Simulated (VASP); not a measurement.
BaLiMg6, 8 atoms in the cell. It takes space group Amm2 (No. 38, orthorhombic). Conventional cell: a = 5.174 Å, b = 6.568 Å, c = 13.117 Å, α = 90.00°, β = 90.00°, γ = 90.00°. Ba (site symmetry mm2) has 10 Mg at 3.40 to 3.83 Å and 2 Li at 3.40 Å as nearest neighbours. Mg (site symmetry mm2) is surrounded by 8 Mg at 3.14 to 3.43 Å and 2 Ba at 3.40 Å. Mg (site symmetry m) is surrounded by 7 Mg at 3.07 to 3.46 Å and 2 Li at 3.22 Å and 1 Ba at 3.51 Å. Mg (site symmetry mm2) has 2 Li at 3.39 Å and 10 Mg at 3.43 to 3.72 Å as nearest neighbours. Mg (site symmetry m) has 1 Li at 3.01 Å and 6 Mg at 3.07 to 3.29 Å as nearest neighbours. Li (site symmetry mm2) is surrounded by 8 Mg at 3.01 to 3.39 Å and 2 Ba at 3.40 Å. The cell comes from a database or a generator and needn't be the stable form of this composition.

- Program: VASP 6.6.1
- Task: single point
- Functional: PBE
- Potentials or basis: VASP PAW PBE potentials, release 64 (Ba_sv, Mg, Li_sv)
- Cutoff: 520 eV
- k mesh: 5 × 5 × 5
- Occupations: fermi-dirac, width 0.05 eV
- Spin: no spin polarisation
- Further INCAR settings: ALGO = Normal; EDIFF = 1e-07; NBANDS = 22

Potentials or basis: VASP PAW PBE potentials, release 64 (Ba_sv, Mg, Li_sv).

The run is started by

```sh
$ cat potpaw_PBE.64/Ba_sv/POTCAR potpaw_PBE.64/Mg/POTCAR potpaw_PBE.64/Li_sv/POTCAR > POTCAR
$ mpirun -np 1 vasp_std > vasp.out
```

Hardware: 1 thread of Intel(R) Xeon(R) Platinum 8259CL CPU @ 2.50GHz (Skylake/Cascade Lake), on a shared host.

Question: Estimate the wall time of this run.

Answer: Run time: 3.3 min on 1 thread of Intel(R) Xeon(R) Platinum 8259CL CPU @ 2.50GHz (Skylake/Cascade Lake) (shared host), peak memory 0.43 GiB. Counts: scf iterations 14, k points 27.
